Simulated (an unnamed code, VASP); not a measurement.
**NaH in two plane-wave programs**

Aim: how closely do two programs agree when they are given the same cell, functional and k mesh? The cell is a member of a volume series, scaled by 0.985 from a relaxed one, so a pressure remains.

Calculated with the unnamed code; plane waves, with VASP 6.6.1 beside it; single point at PBEsol and single point at r2SCAN.

## (1) Starting point

It takes space group Fm-3m (No. 225, cubic). The conventional cell has a = 4.766 Å, b = 4.766 Å, c = 4.766 Å, α = 90.00°, β = 90.00°, γ = 90.00°. Nearest to Na lie 6 H at 2.38 Å. Nearest to H lie 6 Na at 2.38 Å. Farther neighbours are not listed.

Structure file:

```
Na H
1.0
     0.00000    2.38308    2.38308
     2.38308    0.00000    2.38308
     2.38308    2.38308    0.00000
Na H
1 1
Cartesian
  0.0000 0.0000 0.0000
  2.3831 2.3831 2.3831
```

## (2) VASP: single point, PBEsol

A single point gives forces, pressure and levels at one fixed geometry, so differences don't come from the geometry; what else differs is listed under the comparison.

Lines of VASP's logs that name or quote its potential files are left out.

The input asks for a relaxation, which ended at its first step since no free force or stress exceeded the threshold; so it serves as a single point.

File INCAR:

```
SYSTEM = NaH
PREC = Accurate
ENCUT = 500
EDIFF = 1E-06
NELM = 100
ISMEAR = 0
SIGMA = 0.03
LREAL = .FALSE.
ALGO = Normal
GGA = PS
NBANDS = 10
LORBIT = 11
LWAVE = .FALSE.
LCHARG = .FALSE.
KPAR = 4
IBRION = 2
NSW = 30
ISIF = 4
EDIFFG = -0.01
```

File POSCAR:

```
NaH
1.0
    0.0000000000      2.3830813553      2.3830813553
    2.3830813553      0.0000000000      2.3830813553
    2.3830813553      2.3830813553      0.0000000000
Na H
1 1
Direct
    0.0000000000      0.0000000000      0.0000000000
    0.5000000000      0.5000000000      0.5000000000
```

File KPOINTS:

```
Automatic mesh
0
Gamma
8 8 8
0 0 0
```

Potentials, in the order of the species: Na_pv and H (PBE family, release 64).

The run is started by

```console
mpirun -np 4 vasp_std
```

Numbers of over 12 decimals in the logs are rounded to 6 here.

Log:

```text
[banner, memory and clock lines left out]
running    4 mpi-ranks, on    1 nodes
 distrk:  each k-point on    1 cores,    4 groups
 distr:  one band on    1 cores,    1 groups

 POSCAR found type information on POSCAR NaH
 POSCAR found :  2 types and       2 ions
|                                                                             |
|               ----> ADVICE to this user running VASP <----                  |
|                                                                             |
|     You enforced a specific xc type in the INCAR file but a different       |
|     [... a line on the potential file left out ...]
|     I HOPE YOU KNOW WHAT YOU ARE DOING!                                     |
|                                                                             |

 LDA part: xc-table for (Slater+PW92), standard interpolation
 POSCAR, INCAR and KPOINTS ok, starting setup
 FFT: planning ... GRIDC
 FFT: planning ... GRID_SOFT
 FFT: planning ... GRID
 WAVECAR not read
 entering main loop
       N       E                     dE             d eps       ncg     rms          rms(c)
DAV:   1     0.305775135102E+02    0.30578E+02   -0.46389E+03   584   0.799E+02
DAV:   2    -0.441556778726E+01   -0.34993E+02   -0.34414E+02   598   0.179E+02
DAV:   3    -0.545921673993E+01   -0.10436E+01   -0.10423E+01   708   0.324E+01
DAV:   4    -0.546589552144E+01   -0.66788E-02   -0.66779E-02   686   0.255E+00
DAV:   5    -0.546595399027E+01   -0.58469E-04   -0.58468E-04   632   0.239E-01    0.294E+00
DAV:   6    -0.516643105285E+01    0.29952E+00   -0.30019E-01   710   0.365E+00    0.137E+00
DAV:   7    -0.508277394343E+01    0.83657E-01   -0.27390E-01   654   0.253E+00    0.320E-01
DAV:   8    -0.508506122468E+01   -0.22873E-02   -0.67926E-03   638   0.109E+00    0.638E-02
DAV:   9    -0.508507897549E+01   -0.17751E-04   -0.62829E-04   734   0.333E-01    0.172E-02
DAV:  10    -0.508506740805E+01    0.11567E-04   -0.34611E-05   662   0.461E-02    0.277E-03
DAV:  11    -0.508506800317E+01   -0.59512E-06   -0.12799E-06   658   0.708E-03
   1 F= -.50850680E+01 E0= -.50850680E+01  d E =-.508507E+01
 curvature:   0.00 expect dE= 0.000E+00 dE for cont linesearch  0.000E+00
 trial: gam= 0.00000 g(F)=  0.717E-62 g(S)=  0.159E-33 ort = 0.000E+00 (trialstep = 0.100E+01)
 search vector abs. value=  0.100E-09
 reached required accuracy - stopping structural energy minimisation
```

From OUTCAR (step 2):

```text
ion  position               nearest neighbor table
   1  0.000  0.000  0.000-
   2  0.500  0.500  0.500-

  LATTYP: Found a face centered cubic cell.
 ALAT       =     4.7661627106

 Subroutine GETGRP returns: Found 48 space group operations
 (whereof 48 operations were pure point group operations)

The static configuration has the point symmetry O_h .

 Found     29 irreducible k-points:

   k-points           NKPTS =     29   k-points in BZ     NKDIM =     29   number of bands    NBANDS=     10

   dimension x,y,z NGX =    28 NGY =   28 NGZ =   28
   dimension x,y,z NGXF=    56 NGYF=   56 NGZF=   56

   ENCUT  =  500.0 eV  36.75 Ry    6.06 a.u.   6.14  6.14  6.14*2*pi/ulx,y,z

   NELECT =       8.0000    total number of electrons

 k-points in reciprocal lattice and weights: Automatic mesh
   0.00000000  0.00000000  0.00000000       0.002
   0.12500000  0.00000000  0.00000000       0.016
   0.25000000  0.00000000  0.00000000       0.016
   0.37500000  0.00000000  0.00000000       0.016
   0.50000000  0.00000000  0.00000000       0.008
   0.12500000  0.12500000  0.00000000       0.012
   0.25000000  0.12500000  0.00000000       0.047
   0.37500000  0.12500000  0.00000000       0.047
   0.50000000  0.12500000  0.00000000       0.047
[...]
-0.37500000  0.50000000  0.12500000       0.023
  -0.25000000  0.50000000  0.25000000       0.012

 average (electrostatic) potential at core
       1 -48.5983       2 -33.6095

 E-fermi :  -0.7696

 k-point     1 :       0.0000    0.0000    0.0000
  band No.  band energies     occupation
      1     -22.8886      2.00000
      2     -22.8886      2.00000
      3     -22.8886      2.00000
      4      -4.8035      2.00000
      5       9.8243      0.00000
      6      14.7464      0.00000
      7      14.7464      0.00000
      8      14.7464      0.00000
      9      15.7982      0.00000
    ...

 k-point     2 :       0.1250    0.0000    0.0000
  band No.  band energies     occupation
      1     -22.9052      2.00000
      2     -22.8905      2.00000
      3     -22.8905      2.00000
      4      -4.5223      2.00000
      5       8.8527      0.00000
      6      12.1131      0.00000
      7      13.9751      0.00000
      8      13.9751      0.00000
      9      16.7214      0.00000
    ...

 k-point     3 :       0.2500    0.0000    0.0000
  band No.  band energies     occupation
      1     -22.9448      2.00000
      2     -22.8952      2.00000
      3     -22.8952      2.00000
      4      -3.7220      2.00000
      5       6.3437      0.00000
      6      10.6875      0.00000
      7      13.1739      0.00000
      8      13.1739      0.00000
      9      16.7037      0.00000
    ...

  Total        0.0567060      0.0567060      0.0567060     -0.0000000      0.0000000     -0.0000000
  in kB        3.3565480      3.3565480      3.3565480     -0.0000000      0.0000000     -0.0000000
  external PRESSURE =       3.3565480 kB  Pullay stress =       0.0000000 kB

  energy-cutoff  :      500.00
  volume of cell :       27.07
      direct lattice vectors                 reciprocal lattice vectors
     0.000000000  2.383081355  2.383081355    -0.209812392  0.209812392  0.209812392
     2.383081355  0.000000000  2.383081355     0.209812392 -0.209812392  0.209812392
     2.383081355  2.383081355  0.000000000     0.209812392  0.209812392 -0.209812392

 POSITION                                       TOTAL-FORCE (eV/Angst)
 -----------------------------------------------------------------------------------
      0.00000      0.00000      0.00000         0.000000     -0.000000      0.000000
      2.38308      2.38308      2.38308        -0.000000      0.000000     -0.000000
 -----------------------------------------------------------------------------------
    total drift:                               -0.000000     -0.000000     -0.000000

  FREE ENERGIE OF THE ION-ELECTRON SYSTEM (eV)
  ---------------------------------------------------
  free  energy   TOTEN  =        -5.0850680032 eV

  energy  without entropy=       -5.0850680032  energy(sigma->0) =       -5.08506800

 reached required accuracy - stopping structural energy minimisation

 total charge
# of ion       s       p       d       tot
------------------------------------------
    1        0.065   5.993   0.000   6.058
    2        0.506   0.001   0.000   0.506
--------------------------------------------------
tot          0.570   5.994   0.000   6.564

[... 3 further parts left out ...]
```

The PAW data sets were made with PBE, which is usual practice but a small mismatch for other functionals. The run keeps the 48 symmetry operations of its start, so it cannot find a distortion of lower symmetry.

## (3) the unnamed code: single point, PBEsol

The unnamed code runs on its default PAW (the set named soft_2) files.

The same cell, functional, mesh and smearing now go to the unnamed code, which takes its cutoff from its data sets.

File input.yaml:

```yaml
crystal:
  lattice:
    - [0.0, 2.38308136, 2.38308136]
    - [2.38308136, 0.0, 2.38308136]
    - [2.38308136, 2.38308136, 0.0]
  atoms:
    - { symbol: Na, position: [0.0, 0.0, 0.0] }
    - { symbol: H, position: [0.5, 0.5, 0.5] }
hamiltonian:
  xc: pbesol
  pseudopotentials: { kind: paw }
kpoints:
  mp_grid: { grid: [8, 8, 8] }
scf:
  occupations: { method: gaussian, width: 0.03 }
  n_extra_bands: 4
output:
  forces: true
  stress: true
  eigenvalues: true
```

The run is started by

```console
dft run input.yaml --threads 2 --pin off --max-ram 4608MiB --backend cpu --events-out ev --progress --plain --runs-dir out
```

Log:

```text
scf.n_extra_bands = 4 over 5 filled bands (N_el = 10.0): the run solves 9 bands
Engine: dft, aarch64-unknown-linux-gnu
Pseudopotentials: kind: paw
Pseudopotential: Na, paw, valence charge 9, recommended cutoff 420 eV (normal), Na.paw
Pseudopotential: H, paw, valence charge 1, recommended cutoff 420 eV (normal), H.paw
Functional definition: PBEsol
  exchange = pbesol_x
  correlation = pbesol_c
Crystal: 2 atoms, lattice volume = 27.067 Å³
Basis set: ecut = 420 eV, 531 PW (Γ), exchange–correlation on 48×48×48 points (8 copies of the dense FFT grid, shifted against one another)
Bands: 9, of which v1, the nominal top of the filled ones, is band 5 counted from 1 (4 counted from 0)
Symmetry: 48 space group operations
Space group: Fm-3m (ITA 225), of the structure as read, at distance tolerance 3.0e-5 Å
k-points: 29 of 512
Non-local potential: Na, projectors of the file, l = 0: 3, l = 1: 2, l = 2: 1
Non-local potential: H, projectors of the file, l = 0: 2, l = 1: 1
PAW form: soft (Blöchl's): semilocal exchange-correlation on the pseudo side does not see the compensation charge
PAW frozen core: Na, regenerated for the run's functional, and the local potential with it (the file was generated under x = pbe(κ = 0.804, μ = 0.219515), c = pbe(β = 0.066725))
PAW one-centre angular grid: Na, 110 points (default); XC on 64 Gauss nodes
PAW one-centre angular grid: H, 110 points (default); XC on 64 Gauss nodes
Initial density: superposition of atomic densities (neutral atoms: chi_scale 0, normalization atom), corrected by the library's trained network
Initial wavefunctions: pseudopotential atomic-orbital guess
Functional: x = pbesol(κ = 0.804, μ = 0.123457), c = pbesol(β = 0.046)
SCF iter   1: F=—  HF=-1491.914189 eV  |F-HF|=—  |Δ(HF+E_count)|=         —  Δρ=6.68e-3  dr2=1.03e-2  ethr=1.77e-3  ⟨swp⟩=5.8  Hψ=1739  notcnv=0
preconditioner: auto → none  [insulator: Δε(μ)=3.533 eV  Ē_g=11.196 eV  σ=0.030 eV  W_gap=1.00  n_scr=8 (ndim 8)  ℏωp=10.1 eV  f_vac=0.000  D(μ)=0.00/eV (n_scr^D=0)  ε∞_Penn≈1.8]
SCF iter   2: F=—  HF=-1491.910347 eV  |F-HF|=—  |Δ(HF+E_count)|=   3.84e-3  Δρ=1.95e-3  dr2=9.36e-4  ethr=1.03e-4  ⟨swp⟩=2.0  Hψ=580  notcnv=0
SCF iter   3: F=—  HF=-1491.910061 eV  |F-HF|=—  |Δ(HF+E_count)|=   2.85e-4  Δρ=9.26e-5  dr2=1.21e-6  ethr=9.36e-6  ⟨swp⟩=2.0  Hψ=290  notcnv=0
SCF iter   4: F=—  HF=-1491.910057 eV  |F-HF|=—  |Δ(HF+E_count)|=   4.08e-6  Δρ=2.93e-5  dr2=1.30e-7  ethr=1.21e-8  ⟨swp⟩=2.0  Hψ=298  notcnv=0
iter 5 did not close the SCF: its close was put off for the readings that it lacked (scf_convergence_deferred on its scf_iter line)
SCF iter   5: F=-1491.910058 eV  HF=-1491.910058 eV  |F-HF|=7.45e-10  |Δ(HF+E_count)|=   2.90e-7  Δρ=4.71e-6  dr2=5.26e-9  ethr=1.30e-9  ⟨swp⟩=3.0  Hψ=406  notcnv=0
SCF iter   6: F=-1491.910058 eV  HF=-1491.910058 eV  |F-HF|=1.32e-11  |Δ(HF+E_count)|=  1.83e-10  Δρ=3.47e-7  dr2=9.69e-12  ethr=5.26e-11  ⟨swp⟩=1.9  Hψ=784  notcnv=0
SCF 1 converged in 6 iterations: F = -1491.910058 eV  dr2 = 9.69e-12
  greatest PAW one-centre occupation: 0.999 electrons in one spin orbital (limit 2), on the Na atom at site 0 (counted from 0), in its partial waves of l = 0
SCF converged after 6 iterations
Free energy (F): -1491.910058 eV
Harris-Foulkes:  -1491.910058 eV  (|F-HF|=1.32e-11)
Internal energy: -1491.910058 eV  (E = F + TS)
E sigma→0 (E₀):  -1491.910058 eV
Fermi energy:    2.877373 eV
--- Per-component energies (eV) ---
  E_band       = -223.452801
  E_kinetic    = 133.994315
  E_local      = -1315.114545  (includes V_loc(G=0)·N_el)
  E_nonlocal   = 117.306562
  E_hartree    = 470.464932
  E_xc         = -47.267409
  E_vxc        = -61.218330  (∫ρ·V_xc dr)
  E_paw        = -253.789103  (= ΣΔE_a)
  E_vpaw       = -39.349853  (= ΣTr[D̂ρ^β])
  E_aug_tail   = -0.000838  (compensation charges beyond the density's cutoff)
  E_ewald      = -597.558665
  E_core_change = 0.054694  (= ΣΔE_core)
  E_smearing   = -0.000000  (= −TS)
  E_closure    = -0.000000  (closes the sum)
  Σ components = -1491.910058   (vs F -1491.910058, Δ=0.00e0)
--- Forces (eV/Å), atoms counted from 1 ---
  atom   1  Na    -0.00000000     0.00000000     0.00000000
  atom   2  H      0.00000000    -0.00000000     0.00000000
  max |Σ_I F_I| component: 1.33e-30 eV/Å
--- Stress (GPa, compression-positive) ---
        0.396362      -0.000000       0.000000
       -0.000000       0.396362       0.000000
        0.000000       0.000000       0.396362
  P = ⅓ Tr σ = 0.3964 GPa (3.964 kbar)
--- Band table (eV; the first three rows and the last of 29) ---
  k-point 0: bands = ["-48.8371", "-20.8771", "-20.8771", "-20.8771", "-2.7703", "11.8510", "16.7424", "16.7424", "16.7424"]
  k-point 1: bands = ["-48.8359", "-20.8937", "-20.8790", "-20.8790", "-2.4907", "10.8768", "14.1250", "15.9817", "15.9817"]
  k-point 2: bands = ["-48.8329", "-20.9332", "-20.8837", "-20.8837", "-1.6943", "8.3648", "12.7059", "15.1816", "15.1816"]
  k-point 28: bands = ["-48.8260", "-20.9451", "-20.9451", "-20.9170", "1.0616", "6.9699", "6.9699", "9.5385", "17.8226"]
```

Elapsed: 0.75 s, on 2 threads of Arm Neoverse N1, shared host; peak memory 0.23 GiB; 1.1 s of CPU time.

Reading the cycles: dr2 is the Hartree energy of the density residual (eV), the measure of convergence; HF is the Harris–Foulkes estimate of the energy, which meets the free energy F at convergence.

The run ends at a pressure of 0.40 GPa.

## (4) Comparison

Known differences besides the PAW data sets themselves: the data sets hold 10 valence electrons in the unnamed code (default PAW (the set named soft_2) files) and 8 in VASP; the cutoff is 420 eV in the unnamed code and 500 eV in VASP; the unnamed code makes its cores anew for this functional, VASP keeps those of its PBE data sets; VASP leaves aspherical gradient terms in its spheres out (LASPH is not set), the unnamed code keeps them. Total energies have different zeros and are not compared.

The two programs side by side:

| quantity | unnamed code | VASP | difference |
| --- | --- | --- | --- |
| pressure (GPa) | 0.40 | 0.34 | +0.06 |
| gap on the k mesh (eV) | 3.631 | 3.629 | +0.003 |

The unnamed code's pressure holds a Pulay correction of 0.06 GPa; VASP's holds none.

## (5) VASP: single point, PBEsol

A single point gives forces, pressure and levels at one fixed geometry, so differences don't come from the geometry; what else differs is listed under the comparison. The cell compared in this pair holds 27.89 Å³, against 27.07 Å³ for the pair before.

The input asks for a relaxation, which ended at its first step since no free force or stress exceeded the threshold; so it serves as a single point.

INCAR is that of step 2.

File POSCAR:

```
NaH
1.0
    0.0000000000      2.4070335266      2.4070335266
    2.4070335266      0.0000000000      2.4070335266
    2.4070335266      2.4070335266      0.0000000000
Na H
1 1
Direct
    0.0000000000      0.0000000000      0.0000000000
    0.5000000000      0.5000000000      0.5000000000
```

KPOINTS is that of step 2.

The run is started by

```console
mpirun -np 4 vasp_std
```

Log:

```text
[banner, memory and clock lines left out]
running    4 mpi-ranks, on    1 nodes
[...]
[... a notice as in an earlier step ...]

 LDA part: xc-table for (Slater+PW92), standard interpolation
 POSCAR, INCAR and KPOINTS ok, starting setup
[...]
entering main loop
       N       E                     dE             d eps       ncg     rms          rms(c)
DAV:   1     0.325864424289E+02    0.32586E+02   -0.44541E+03   588   0.806E+02
DAV:   2    -0.432618064409E+01   -0.36913E+02   -0.36495E+02   608   0.192E+02
DAV:   3    -0.545406506022E+01   -0.11279E+01   -0.11268E+01   704   0.329E+01
DAV:   4    -0.546239976509E+01   -0.83347E-02   -0.83339E-02   650   0.279E+00
[...]
DAV:   9    -0.508552940852E+01   -0.46616E-05   -0.65473E-04   732   0.336E-01    0.173E-02
DAV:  10    -0.508551819577E+01    0.11213E-04   -0.35382E-05   650   0.457E-02    0.285E-03
DAV:  11    -0.508551884474E+01   -0.64897E-06   -0.13182E-06   656   0.718E-03
   1 F= -.50855188E+01 E0= -.50855188E+01  d E =-.508552E+01
[...]
reached required accuracy - stopping structural energy minimisation
```

Hardware: 4 MPI ranks of Intel Xeon 6975P-C (Granite Rapids), shared host.

OUTCAR, selected parts (step 5):

```text
  Total       -0.0672388     -0.0672388     -0.0672388      0.0000000      0.0000000      0.0000000
  in kB       -3.8623704     -3.8623704     -3.8623704      0.0000000      0.0000000      0.0000000
  external PRESSURE =      -3.8623704 kB  Pullay stress =       0.0000000 kB

 POSITION                                       TOTAL-FORCE (eV/Angst)
 -----------------------------------------------------------------------------------
      0.00000      0.00000      0.00000         0.000000     -0.000000      0.000000
      2.40703      2.40703      2.40703         0.000000      0.000000     -0.000000
 -----------------------------------------------------------------------------------
    total drift:                               -0.000000     -0.000000     -0.000000

  FREE ENERGIE OF THE ION-ELECTRON SYSTEM (eV)
  ---------------------------------------------------
  free  energy   TOTEN  =        -5.0855188447 eV

  energy  without entropy=       -5.0855188447  energy(sigma->0) =       -5.08551884

[... 2 parts as in an earlier step ...]

[... 2 further parts left out ...]
[key lines of the parts left out:]
E-fermi :  -0.8023
```

## (6) the unnamed code: single point, PBEsol

The same cell, functional, mesh and smearing now go to the unnamed code, which takes its cutoff from its data sets.

The cell is a member of a volume series, scaled by 1.015 from a relaxed one, so a pressure remains.

input.yaml, the sections that differ from step 3:

```yaml
crystal:
  lattice:
    - [0.0, 2.40703353, 2.40703353]
    - [2.40703353, 0.0, 2.40703353]
    - [2.40703353, 2.40703353, 0.0]
  atoms:
    - { symbol: Na, position: [0.0, 0.0, 0.0] }
    - { symbol: H, position: [0.5, 0.5, 0.5] }
output:
  forces: true
  stress: true
  eigenvalues: true
  write_density: true
  write_potential: true
  elf: true
  volumetric_format: npy
# hamiltonian, kpoints, scf: as in step 3
```

The run is started by

```console
dft run input.yaml --threads 2 --pin off --max-ram 4608MiB --backend cpu --events-out ev --progress --plain --runs-dir out
```

Log:

```text
[...]
Crystal: 2 atoms, lattice volume = 27.892 Å³
Basis set: ecut = 420 eV, 537 PW (Γ), exchange–correlation on 48×48×48 points (8 copies of the dense FFT grid, shifted against one another)
Bands: 9, of which v1, the nominal top of the filled ones, is band 5 counted from 1 (4 counted from 0)
Symmetry: 48 space group operations
[...]
k-points: 29 of 512
[...]
Free energy (F): -1491.910207 eV
[...]
Internal energy: -1491.910207 eV  (E = F + TS)
E sigma→0 (E₀):  -1491.910207 eV
Fermi energy:    2.696472 eV
[...]
--- Stress (GPa, compression-positive) ---
       -0.326219       0.000000       0.000000
        0.000000      -0.326219       0.000000
        0.000000       0.000000      -0.326219
  P = ⅓ Tr σ = -0.3262 GPa (-3.262 kbar)
--- Band table (eV; the first three rows and the last of 29) ---
[...]
[key lines of the parts left out:]
SCF converged after 6 iterations
```

Wall time 0.96 s (2 threads); peak memory 0.23 GiB.

The run ends at a pressure of -0.33 GPa.

## (7) Differences

Both answers:

| quantity | unnamed code | VASP | difference |
| --- | --- | --- | --- |
| pressure (GPa) | -0.33 | -0.39 | +0.06 |
| gap on the k mesh (eV) | 3.585 | 3.582 | +0.003 |

The unnamed code's pressure holds a Pulay correction of 0.06 GPa; VASP's holds none.

## (8) Looking for the cause

An all-electron run, which needs no data sets, serves as referee.

| run | difference in gap on the k mesh (eV) |
| --- | --- |
| as above | 0.0025 |
| unnamed code's all-electron LAPW method | 0.0027 |

The further unnamed-code run took 2 s on 2 threads of Arm Neoverse N1, shared host.

[end of part 1 of 2]

[Lines on the potential files, build, host, timing and source positions are cut from VASP's logs without a mark.]

[Logs are printed without paths, hosts, clocks, repeated set-up lines and the standing remarks that a program may print on its own settings, such as how far it seeks lower states.]

[Hosts, paths, dates, database ids (printed as entryN), source tags and the programs' standing remarks are cut or masked in the printed files.]
